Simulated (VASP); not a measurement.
Write the native input for VASP 6.6.1 that does the following.

- Task: md scan
- Functional: PBE
- Potentials or basis: VASP PAW PBE potentials, release 64 (K_sv, Cl)
- Cutoff: 340 eV
- k mesh: 4 × 4 × 4
- Occupations: gaussian, width 0.03 eV
- Spin: no spin polarisation
- Mode name: optical mode at Gamma along [111]
- Step ang: 0.02
- Start ang: -0.08
- Mode mass amu: 18.5924
- Ladder: scan
- Ladder role: base
- Further INCAR settings: ALGO = Normal; EDIFF = 1e-07; ISYM = 0; IBRION = 0; POTIM = 1; NSW = 9

The structure of KCl (Sylvite) lies in POSCAR:

```
KCl
1.0
    0.0000000000      3.1464700000      3.1464700000
    3.1464700000      0.0000000000      3.1464700000
    3.1464700000      3.1464700000      0.0000000000
K Cl
1 1
Direct
   -0.0034902317     -0.0034902317     -0.0034902317
    0.5038494253      0.5038494253      0.5038494253

    0.0054909547   0.0054909547   0.0054909547
   -0.0060560506  -0.0060560506  -0.0060560506
```

These files were run (other wordings do the same):

INCAR

```
SYSTEM = KCl
  ALGO = Normal
  EDIFF = 1E-7
  ENCUT = 340
  GGA = PE
  IBRION = 0
  ISMEAR = 0
  ISYM = 0
  KPAR = 2
  LASPH = .True.
  LCHARG = .False.
  LREAL = .False.
  LWAVE = .False.
  NELMIN = 4
  NSW = 9
  POTIM = 1
  PREC = Accurate
  SIGMA = 0.03
  SMASS = -2
```

KPOINTS

```
Automatic mesh
0
Gamma
  4 4 4
  0 0 0
```

Potentials or basis: VASP PAW PBE potentials, release 64 (K_sv, Cl).

Run with:

```bash
$ cat potpaw_PBE.64/K_sv/POTCAR potpaw_PBE.64/Cl/POTCAR > POTCAR
$ mpirun -np 2 vasp_std > vasp.out
```

Run time: 19 s on 2 MPI ranks on Intel(R) Xeon(R) 6975P-C (Granite Rapids), with other jobs on the host, peak memory 0.17 GiB a rank.
